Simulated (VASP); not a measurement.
**SiH4 on the (0 0 1) face of PtSe2**

Aim: how strongly SiH4 binds to the (0 0 1) face of PtSe2, and how it shifts the vacuum level. The molecule starts over a top site, tilted. The start is a cell from a database of measured crystal structures.

Main program and level: VASP 6.6.1; RPBE; plane waves and PAW (Se, Pt), in the first sound run; inputs show where later runs differ.

Most raw output is cut from this account.

The database entry behind the starting cell has ideal inner coordinates that were not refined, so it need not match the best structure at ambient conditions.

## Step 1: Starting point

The cell holds 12 atoms: 8 Se and 4 Pt. Cell: a = 7.448 Å, b = 7.448 Å, c = 22.873 Å, α = 90.0°, β = 90.0°, γ = 120.0°. It derives from PtSe2. the (0 0 1) slab of PtSe2, cut from the database cell. Vacuum lies along c.

Structure file:

```
Se Pt
1.0
     7.44800    0.00000    0.00000
    -3.72400    6.45016    0.00000
     0.00000    0.00000   22.87320
Se Pt
8 4
Direct
  0.33333 0.16667 0.34713
  0.33333 0.66667 0.34713
  0.83333 0.16667 0.34713
  0.83333 0.66667 0.34713
  0.16667 0.33333 0.45778
  0.16667 0.83333 0.45778
  0.66667 0.33333 0.45778
  0.66667 0.83333 0.45778
  0.00000 0.00000 0.40246
  0.00000 0.50000 0.40246
  0.50000 0.00000 0.40246
  0.50000 0.50000 0.40246
```

## Step 2: Relaxing the slab

The free atoms relax, while those held by selective dynamics keep their cut positions.

The input, INCAR:

```
SYSTEM = PtSe2
PREC = Normal
ENCUT = 300
EDIFF = 1E-05
NELM = 120
ISMEAR = 0
SIGMA = 0.05
LREAL = Auto
ALGO = Fast
GGA = RP
NBANDS = 56
LASPH = .TRUE.
LORBIT = 11
LWAVE = .FALSE.
LCHARG = .FALSE.
NCORE = 4
IBRION = 2
NSW = 40
ISIF = 2
EDIFFG = -0.03
POTIM = 0.4
MAXMIX = 40
IDIPOL = 3
LDIPOL = .TRUE.
DIPOL = 0.5 0.5 0.402
```

The input, POSCAR:

```
PtSe2
1.0
    7.4480012092      0.0000000000      0.0000000000
   -3.7240006046      6.4501582546      0.0000000000
    0.0000000000      0.0000000000     22.8732000000
Se Pt
8 4
Selective dynamics
Direct
    0.3333333300      0.1666666700      0.3471311400  F F F
    0.3333333300      0.6666666700      0.3471311400  F F F
    0.8333333300      0.1666666700      0.3471311400  F F F
    0.8333333300      0.6666666700      0.3471311400  F F F
    0.1666666700      0.3333333300      0.4577846600  T T T
    0.1666666700      0.8333333300      0.4577846600  T T T
    0.6666666700      0.3333333300      0.4577846600  T T T
    0.6666666700      0.8333333300      0.4577846600  T T T
    0.0000000000      0.0000000000      0.4024579000  T T T
    0.0000000000      0.5000000000      0.4024579000  T T T
    0.5000000000      0.0000000000      0.4024579000  T T T
    0.5000000000      0.5000000000      0.4024579000  T T T
```

The input, KPOINTS:

```
Automatic mesh
0
Gamma
3 3 1
0 0 0
```

Potentials, in the order of the species: Se and Pt (PBE family, release 64).

Run with:

```sh
> mpirun -np 4 vasp_std
```

Run time: 46 s. Hardware: 4 MPI ranks of Intel Xeon 6975P-C (Granite Rapids), shared host; peak memory 0.7 GiB.

The gap is read on the k-mesh alone, so it is an upper bound where the band edges lie off the mesh. The PAW data sets were made with PBE, which is usual practice but a small mismatch for other functionals. The run keeps the 6 symmetry operations of its start, so it cannot find a distortion of lower symmetry.

Relaxation path:

| step | energy less that of the first step (eV) | largest force (eV/Å) |
| --- | --- | --- |
| 1 | 0.0000 | 0.8333 |
| 2 | -0.0887 | 0.5076 |
| 3 | -0.1401 | 0.5561 |
| 4 | -0.1130 | 1.0426 |
| 5 | -0.1497 | 0.7228 |
| 6 | -0.2099 | 0.3599 |
| 7 | -0.2360 | 0.0684 |
| 8 | -0.2366 | 0.0041 |

The atoms that moved most (Å):

| atom | dx | dy | dz | length |
| --- | --- | --- | --- | --- |
| Se8 | 0.000 | 0.000 | 0.144 | 0.144 |
| Se7 | 0.000 | 0.000 | 0.144 | 0.144 |
| Se6 | 0.000 | 0.000 | 0.144 | 0.144 |
| Se5 | 0.000 | 0.000 | 0.144 | 0.144 |
| Pt12 | 0.000 | 0.000 | 0.071 | 0.071 |
| Pt11 | 0.000 | 0.000 | 0.071 | 0.071 |
| Pt10 | 0.000 | 0.000 | 0.071 | 0.071 |
| Pt9 | 0.000 | 0.000 | 0.071 | 0.071 |

The relaxed structure:

```
Se Pt
1.0
     7.44800    0.00000    0.00000
    -3.72400    6.45016    0.00000
     0.00000    0.00000   22.87320
Se Pt
8 4
Direct
  0.33333 0.16667 0.34713
  0.33333 0.66667 0.34713
  0.83333 0.16667 0.34713
  0.83333 0.66667 0.34713
  0.16667 0.33333 0.46409
  0.16667 0.83333 0.46409
  0.66667 0.33333 0.46409
  0.66667 0.83333 0.46409
  0.00000 0.00000 0.40558
  0.00000 0.50000 0.40558
  0.50000 0.00000 0.40558
  0.50000 0.50000 0.40558
```

Numbers from this step:

```
electronic cycles              : 90
electrons                      : 88
free energy (TOTEN)            : -52.4059 eV
Fermi energy                   : -2.842 eV
metallic                       : no
dipole moment                  : 0, 0, 4.35e-4 e·Å
gap on the k-mesh              : 1.624 eV
least direct gap on the k-mesh : 1.689 eV
```

The run ended after 8 ionic steps, 0.237 eV below its first step, once the forces on the free atoms met EDIFFG = -0.03.

## Step 3: Potential and states of the slab

A static run writes the electrostatic potential without exchange and correlation (LVHAR), which is flat in the vacuum and gives the level to count from. The dipole correction cancels the field that unlike faces would set up across the vacuum.

The input, INCAR:

```
SYSTEM = PtSe2
PREC = Normal
ENCUT = 300
EDIFF = 1E-06
NELM = 120
ISMEAR = 0
SIGMA = 0.05
LREAL = Auto
ALGO = Fast
GGA = RP
NBANDS = 72
LASPH = .TRUE.
LORBIT = 11
LWAVE = .FALSE.
LCHARG = .TRUE.
IDIPOL = 3
LDIPOL = .TRUE.
DIPOL = 0.5 0.5 0.406
LVHAR = .TRUE.
LVACPOTAV = .TRUE.
LELF = .TRUE.
NEDOS = 1500
```

The input, POSCAR:

```
PtSe2
1.0
    7.4480012092      0.0000000000      0.0000000000
   -3.7240006046      6.4501582546      0.0000000000
    0.0000000000      0.0000000000     22.8732000000
Se Pt
8 4
Direct
    0.3333333300      0.1666666700      0.3471311400
    0.3333333300      0.6666666700      0.3471311400
    0.8333333300      0.1666666700      0.3471311400
    0.8333333300      0.6666666700      0.3471311400
    0.1666666700      0.3333333300      0.4640927594
    0.1666666700      0.8333333300      0.4640927594
    0.6666666700      0.3333333300      0.4640927594
    0.6666666700      0.8333333300      0.4640927594
    0.0000000000      0.0000000000      0.4055777728
    0.0000000000      0.5000000000      0.4055777728
    0.5000000000      0.0000000000      0.4055777728
    0.5000000000      0.5000000000      0.4055777728
```

KPOINTS is that of step 2.

Run with:

```sh
> mpirun -np 4 vasp_std
```

It took 15 s on 4 MPI ranks; peak memory 0.75 GiB.

This step gave:

* electronic cycles: 23
* Fermi energy: -2.890 eV
* dipole moment: 0, 0, -1.40e-5 e·Å
* vacuum levels: 2.456, 2.456 eV
* ionisation potentials of the upper and lower face: 5.579, 5.579 eV
* electron affinities of the upper and lower face: 3.956, 3.956 eV
* gap on the k-mesh: 1.623 eV

The density of states has structure finer than the step of the table below, so its rows give means over 1 eV, whole bins alone (the curve runs from -12.0 to 9.5 eV). Peaks (eV: height): total -4.8: 51.8, -1.4: 39.7, -0.7: 40.9, 1.7: 44.1; Se s -3.4: 0.843, 1.8: 1.05, 6.3: 0.880, 7.0: 0.929; Se p -1.4: 13.2, -0.7: 14.0, -0.1: 11.9, 1.7: 13.8; Se d 5.5: 1.74, 6.3: 1.78, 7.0: 1.59, 8.1: 2.14; Pt s -5.6: 3.29, 5.0: 2.53, 5.5: 5.39, 6.3: 4.92.

Means over bins of 0.082 eV. Table of density of states by energy, zero at the valence-band top; means over each step; values in states/eV/cell:

```csv
energy (eV),total,Se s,Se p,Se d,Pt s,Pt p,Pt d
-7,0,0,0,0,0,0,0
-6,2.64,0.0384,0.685,0.0163,0.496,0.0103,0.508
-5,16.0,0.204,3.64,0.124,0.643,0.242,7.31
-4,11.7,0.226,2.64,0.0779,0.375,0.342,5.04
-3,9.11,0.128,1.40,0.0698,0.114,0.186,5.56
-2,13.0,0.185,1.93,0.0812,0.578,0.354,7.72
-1,13.7,0.103,4.71,0.0424,0.0465,0.914,4.28
0,5.81,0.00417,2.87,0.0137,2.0e-4,0.325,0.827
1,0.0483,0.00205,0.0133,7.5e-4,0,0.00100,0.0160
2,12.8,0.304,4.22,0.169,0.0193,0.0644,4.29
3,3.11,2.3e-4,1.37,0.0436,3.9e-5,0.00590,0.939
4,0.197,0.0229,6.7e-4,0,0.0168,0,9.4e-4
5,5.61,0.145,0.444,0.267,0.793,0.105,0.102
6,12.0,0.279,0.986,0.531,1.24,0.405,0.187
7,12.6,0.247,0.444,0.390,0.178,0.404,0.114
8,9.54,0.137,0.417,0.506,0.0740,0.568,0.143
9,0.0388,1.2e-4,9.0e-4,0.00467,8.3e-6,0.00797,3.5e-5
```

Zero at the Fermi level. Table of planar average of the electrostatic potential by height:

```csv
height (Å),planar average of the electrostatic potential (eV)
0.0,5.35
0.5,5.35
1.0,5.35
1.5,5.35
2.0,5.35
2.5,5.35
3.0,5.35
3.5,5.35
4.0,5.35
4.5,5.34
5.0,5.34
5.5,5.31
6.0,5.19
6.5,4.69
7.0,2.72
7.5,-4.70
8.0,-7.46
8.5,-8.15
9.0,-10.2
9.5,-10.5
10.0,-8.16
10.5,-7.56
11.0,-5.34
11.5,2.13
12.0,4.58
12.5,5.16
13.0,5.30
13.5,5.33
14.0,5.34
14.5,5.35
15.0,5.35
15.5,5.35
16.0,5.35
16.5,5.35
17.0,5.35
17.5,5.35
18.0,5.35
18.5,5.35
19.0,5.35
19.5,5.35
20.0,5.35
20.5,5.35
21.0,5.35
21.5,5.35
22.0,5.35
22.5,5.35
```

Density of states in the PAW spheres, an atom over height of the layer and energy from the Fermi level.

Ten even steps from '_' (0.00 states/eV) to '@' (4.01 states/eV), each cell a mean:
```
______
______
::..::
..::..
..::..
..::..
__..__
..@@..
__::__
__--__
__++__
..++..
__::__
..==..
..##..
__::__
__..__
______
______
______
______
______
```
Columns: height of the layer (Å) from 7.9 to 10.6; rows upwards: energy from the Fermi level (eV) from -7.9 to 0.5.

Electrostatic potential energy in the ca plane at fractional y = 0.000, with atoms of Pt within 0.2 Å of it. With pseudopotentials it is smooth inside the atoms' cores, unlike the true potential.

Ten even steps from '0' (-39 eV) to '9' (2 eV), each cell a mean:
```
99999999999999999820000699999999999999999999
99999999999999999861003899999999999999999999
99999999999999999887567899999999999999999999
99999999999999988888888888999999999999999999
99999999999999988889998878999999999999999999
99999999999999988889998888999999999999999999
99999999999999998888888889999999999999999999
99999999999999999874236899999999999999999999
99999999999999999840001799999999999999999999
99999999999999999810000599999999999999999999
99999999999999999820000699999999999999999999
99999999999999999861003899999999999999999999
99999999999999999887567899999999999999999999
99999999999999988888888888999999999999999999
99999999999999988889998878999999999999999999
99999999999999988889998888999999999999999999
99999999999999998888888889999999999999999999
99999999999999999874236899999999999999999999
99999999999999999840001799999999999999999999
99999999999999999810000599999999999999999999
```
Columns run along c (16.0 Å, from fractional 0.09 to 0.78 of the cell; values clipped at the 3rd and 97th percentile), rows up along a (7.4 Å). Atoms in or near the plane, at fractional coordinates: Pt at (0.41, 0.00), Pt at (0.41, 0.50).

Valence density in the ca plane at fractional y = 0.000, with atoms of Pt within 0.2 Å of it. It is the smooth field of the valence electrons, not physical close to the nuclei.

Ten steps, logarithmic in the rise over the least value, from '0' (0.0 e/Å³) to '9' (3.4 e/Å³), each cell a mean:
```
00000000000000113579998642100000000000000000
00000000000000123467887542110000000000000000
00000000000001234456665543210000000000000000
00000000000001234544444544321000000000000000
00000000000001345544344554321000000000000000
00000000000001344544444554321000000000000000
00000000000001234455555443210000000000000000
00000000000000123457776543210000000000000000
00000000000000123578987542100000000000000000
00000000000000013579998642100000000000000000
00000000000000113579998642100000000000000000
00000000000000123467887542110000000000000000
00000000000001234456665543210000000000000000
00000000000001234544444544321000000000000000
00000000000001345544344554321000000000000000
00000000000001344544444554321000000000000000
00000000000001234455555443210000000000000000
00000000000000123457776543210000000000000000
00000000000000123578987542100000000000000000
00000000000000013579998642100000000000000000
```
Columns run along c (16.0 Å, from fractional 0.09 to 0.78 of the cell), rows up along a (7.4 Å). Atoms in or near the plane, at fractional coordinates: Pt at (0.41, 0.00), Pt at (0.41, 0.50).

ELF in the ca plane at fractional y = 0.000, with atoms of Pt within 0.2 Å of it. It is the smooth field of the valence electrons, not physical close to the nuclei.

Ten even steps from '0' (0.00) to '9' (0.73), each cell a mean:
```
00000000000000012441002532000000000000000000
00000000010000123443223432100000000000000000
00000000000012456654444566532001200000000000
00000001000135789874335789875210120000000000
00000001100247999974225899986310130000000000
00000000010136899874225799975210010000000000
00000000010013567764334677653101100000000000
00000000020001134444444443210000000000000000
00000000000000012342003432000000000000000000
00000000000000002451002532000000000000000000
00000000000000012441002532000000000000000000
00000000010000123443223432100000000000000000
00000000000012456654444566532001200000000000
00000001000135789874335789875210120000000000
00000001100247999974225899986310130000000000
00000000010136899874225799975210010000000000
00000000010013567764334677653101100000000000
00000000020001134444444443210000000000000000
00000000000000012342003432000000000000000000
00000000000000002451002532000000000000000000
```
Columns run along c (16.0 Å, from fractional 0.09 to 0.78 of the cell), rows up along a (7.4 Å). Atoms in or near the plane, at fractional coordinates: Pt at (0.41, 0.00), Pt at (0.41, 0.50).

The map of layer states is cut here 0.5 eV above the Fermi level, so it leaves out the states above that.

The vacuum level lies 5.58 eV above the highest filled level at the upper face; both faces agree, as the slab has next to no dipole.

The program found no field-free point at its default tolerance, but its printed level agrees with the flat part of the planar average.

## Step 4: The free molecule

This step: RPBE; plane waves and PAW (H, Si) (VASP 6.6.1).

System of this step: SiH4. The cell holds 5 atoms: 4 H and 1 Si. Its edges and angles: a = 14.000 Å, b = 14.500 Å, c = 15.000 Å, α = 90.0°, β = 90.0°, γ = 90.0°. Vacuum lies along a, b and c.

The adsorption energy needs the molecule on its own, relaxed in a large box with the same cutoff and functional.

The input, INCAR:

```
SYSTEM = SiH4
PREC = Normal
ENCUT = 300
EDIFF = 1E-05
NELM = 120
ISMEAR = 0
SIGMA = 0.01
LREAL = Auto
ALGO = Fast
GGA = RP
NBANDS = 10
LORBIT = 11
LWAVE = .FALSE.
LCHARG = .FALSE.
NCORE = 4
LASPH = .TRUE.
IBRION = 2
NSW = 40
ISIF = 2
EDIFFG = -0.03
POTIM = 0.4
MAXMIX = 40
ISYM = 0
```

The input, POSCAR:

```
SiH4
1.0
   14.0000000000      0.0000000000      0.0000000000
    0.0000000000     14.5000000000      0.0000000000
    0.0000000000      0.0000000000     15.0000000000
H Si
4 1
Direct
    0.4653923600      0.5205840500      0.4219266700
    0.4220080300      0.5313530400      0.5780733300
    0.5384034600      0.4191662800      0.5308933300
    0.5779919700      0.5808337200      0.5300533300
    0.5007183800      0.5130320200      0.5146333400
```

The input, KPOINTS:

```
Automatic mesh
0
Gamma
1 1 1
0 0 0
```

PAW data sets: H and Si (PBE family, release 64).

Run with:

```sh
> mpirun -np 4 vasp_gam
```

The job ended after 14 s (4 MPI ranks; peak memory 0.95 GiB; 52 s of CPU time).

Step by step:

```
step  energy less that of the first step (eV)  largest force (eV/Å)
   1                                   0.0000                0.2880
   2                                  -0.0081                0.1079
   3                                  -0.0088                0.0760
   4                                  -0.0089                0.0695
   5                                  -0.0090                0.0573
   6                                  -0.0090                0.0513
   7                                  -0.0092                0.0332
   8                                  -0.0093                0.0178
```

The atoms that moved most (Å):

```
atom      dx      dy      dz  length
  H2  -0.018   0.004   0.007   0.020
  H4   0.013   0.014  -0.004   0.020
  H3   0.005  -0.018  -0.003   0.019
 Si5   0.003   0.000   0.008   0.008
  H1  -0.002   0.000  -0.007   0.008
```

The relaxed structure:

```xyz
5
Lattice="14.0000 0.0000 0.0000 0.0000 14.5000 0.0000 0.0000 0.0000 15.0000" Properties=species:S:1:pos:R:3
H     6.5130    7.5485    6.3215
H     5.8900    7.7087    8.6777
H     7.5423    6.0596    7.9599
H     8.1049    8.4364    7.9473
Si    7.0130    7.4390    7.7273
```

This step gave:

```
electronic cycles                                     : 50
electrons                                             : 8
free energy (TOTEN)                                   : -19.08 eV
gap between the highest filled and lowest empty level : 7.851 eV
```

The run ended after 8 ionic steps, 0.009 eV below its first step, once the forces on the free atoms met EDIFFG = -0.03.

Energy at zero smearing: -19.08475 eV.

## Step 5: The molecule on the surface

This step: RPBE; plane waves and PAW (Se, Pt, H, Si) (VASP 6.6.1).

System of this step: SiH4Pt4Se8. The cell holds 17 atoms: 8 Se, 4 Pt, 4 H and 1 Si. Cell: a = 7.448 Å, b = 7.448 Å, c = 22.873 Å, α = 90.0°, β = 90.0°, γ = 120.0°. It derives from PtSe2. SiH4 (tilted) over a top site of the (0 0 1) slab of PtSe2, cut from the database cell. Vacuum lies along c.

The molecule is set on the slab as cut, not on the relaxed one, and relaxes with the free layers. ISYM = 0 lifts the symmetry, but a start on a mirror plane can still stay on it.

The input, INCAR:

```
SYSTEM = SiH4Pt4Se8
PREC = Normal
ENCUT = 300
EDIFF = 1E-05
NELM = 120
ISMEAR = 0
SIGMA = 0.05
LREAL = Auto
ALGO = Fast
GGA = RP
NBANDS = 65
LASPH = .TRUE.
LORBIT = 11
LWAVE = .FALSE.
LCHARG = .FALSE.
NCORE = 4
IBRION = 2
NSW = 70
ISIF = 2
EDIFFG = -0.05
POTIM = 0.4
MAXMIX = 40
IDIPOL = 3
LDIPOL = .TRUE.
DIPOL = 0.5 0.5 0.464
ISYM = 0
```

The input, POSCAR:

```
SiH4Pt4Se8
1.0
    7.4480012092      0.0000000000      0.0000000000
   -3.7240006046      6.4501582546      0.0000000000
    0.0000000000      0.0000000000     22.8732000000
Se Pt H Si
8 4 4 1
Selective dynamics
Direct
    0.3333333300      0.1666666700      0.3471311400  F F F
    0.3333333300      0.6666666700      0.3471311400  F F F
    0.8333333300      0.1666666700      0.3471311400  F F F
    0.8333333300      0.6666666700      0.3471311400  F F F
    0.1666666700      0.3333333300      0.4577846600  T T T
    0.1666666700      0.8333333300      0.4577846600  T T T
    0.6666666700      0.3333333300      0.4577846600  T T T
    0.6666666700      0.8333333300      0.4577846600  T T T
    0.0000000000      0.0000000000      0.4024579000  T T T
    0.0000000000      0.5000000000      0.4024579000  T T T
    0.5000000000      0.0000000000      0.4024579000  T T T
    0.5000000000      0.5000000000      0.4024579000  T T T
    0.6666666700      0.8333333300      0.5504695500  T T T
    0.5972215700      0.8575420900      0.6528688600  T T T
    0.6899116200      0.6053454900      0.6219287200  T T T
    0.9460408600      0.9687750100      0.6213778600  T T T
    0.7245804400      0.8163563300      0.6112655900  T T T
```

The input, KPOINTS:

```
Automatic mesh
0
Gamma
3 3 1
0 0 0
```

Potentials, in the order of the species: Se, Pt, H and Si (PBE family, release 64).

Run with:

```sh
> mpirun -np 4 vasp_std
```

Elapsed: 7.3 min, on 4 MPI ranks; peak memory 0.81 GiB.

The steps of the relaxation (22 of 70):

| step | energy less that of the first step (eV) | largest force (eV/Å) |
| --- | --- | --- |
| 1 | 0.0000 | 0.8361 |
| 4 | -0.1774 | 0.7103 |
| 8 | -0.2831 | 0.6029 |
| 11 | -0.3394 | 0.5482 |
| 14 | -0.3948 | 0.7167 |
| 17 | -0.4368 | 1.0193 |
| 21 | -0.6310 | 0.5742 |
| 24 | -0.7033 | 0.1613 |
| 27 | -0.7171 | 0.2076 |
| 31 | -0.7240 | 0.1185 |
| 34 | -0.7296 | 0.1160 |
| 37 | -0.7333 | 0.1325 |
| 40 | -0.7392 | 0.1901 |
| 44 | -0.7443 | 0.1787 |
| 47 | -0.7526 | 0.2761 |
| 50 | -0.7596 | 0.2166 |
| 54 | -0.7667 | 0.1428 |
| 57 | -0.7698 | 0.0586 |
| 60 | -0.7716 | 0.1548 |
| 63 | -0.7729 | 0.0597 |
| 67 | -0.7747 | 0.1287 |
| 70 | -0.7758 | 0.0697 |

The atoms that moved most (Å):

```
atom      dx      dy     dz  length
 H14   0.498  -0.110  1.668   1.744
 H13  -0.485   0.110  1.590   1.666
Si17   0.037  -0.005  1.275   1.276
 H15   0.071  -0.027  0.907   0.910
 H16   0.066   0.009  0.898   0.900
 Se7   0.000   0.000  0.143   0.143
 Se5  -0.001   0.000  0.143   0.143
 Se6  -0.001   0.000  0.143   0.143
```

Final coordinates:

```cif
data_structure
_symmetry_space_group_name_H-M 'P 1'
_symmetry_Int_Tables_number 1
_cell_length_a 7.4480
_cell_length_b 7.4480
_cell_length_c 22.8732
_cell_angle_alpha 90.000
_cell_angle_beta 90.000
_cell_angle_gamma 120.000
_cell_volume 1098.85
loop_
_atom_site_label
_atom_site_type_symbol
_atom_site_fract_x
_atom_site_fract_y
_atom_site_fract_z
_atom_site_occupancy
Se1 Se 0.33333 0.16667 0.34713 1
Se2 Se 0.33333 0.66667 0.34713 1
Se3 Se 0.83333 0.16667 0.34713 1
Se4 Se 0.83333 0.66667 0.34713 1
Se5 Se 0.16660 0.33335 0.46406 1
Se6 Se 0.16651 0.83326 0.46402 1
Se7 Se 0.66671 0.33337 0.46406 1
Se8 Se 0.66674 0.83334 0.46361 1
Pt9 Pt 0.99977 0.99996 0.40547 1
Pt10 Pt 0.99993 0.49989 0.40565 1
Pt11 Pt 0.50009 0.00006 0.40564 1
Pt12 Pt 0.50012 0.50018 0.40565 1
H13 H 0.61005 0.85046 0.62000 1
H14 H 0.65559 0.84050 0.72580 1
H15 H 0.69730 0.60118 0.66157 1
H16 H 0.95554 0.97014 0.66063 1
Si17 Si 0.72915 0.81558 0.66702 1
```

The run used up its steps with a largest force of 0.07 eV/Å at its last finished step, so it is continued.

[end of part 1 of 2]

[Lines on the potential files, build, host, timing and source positions are cut from VASP's logs without a mark.]

[Logs are printed without paths, hosts, clocks, repeated set-up lines and the standing remarks that a program may print on its own settings, such as how far it seeks lower states.]

[Hosts, paths, dates, database ids (printed as entryN), source tags and the programs' standing remarks are cut or masked in the printed files.]

[Runs that stopped without an error message from VASP are left out.]

[In band tables of VASP the shares of atoms and orbitals are scaled to a sum of 1 inside the atoms' spheres.]
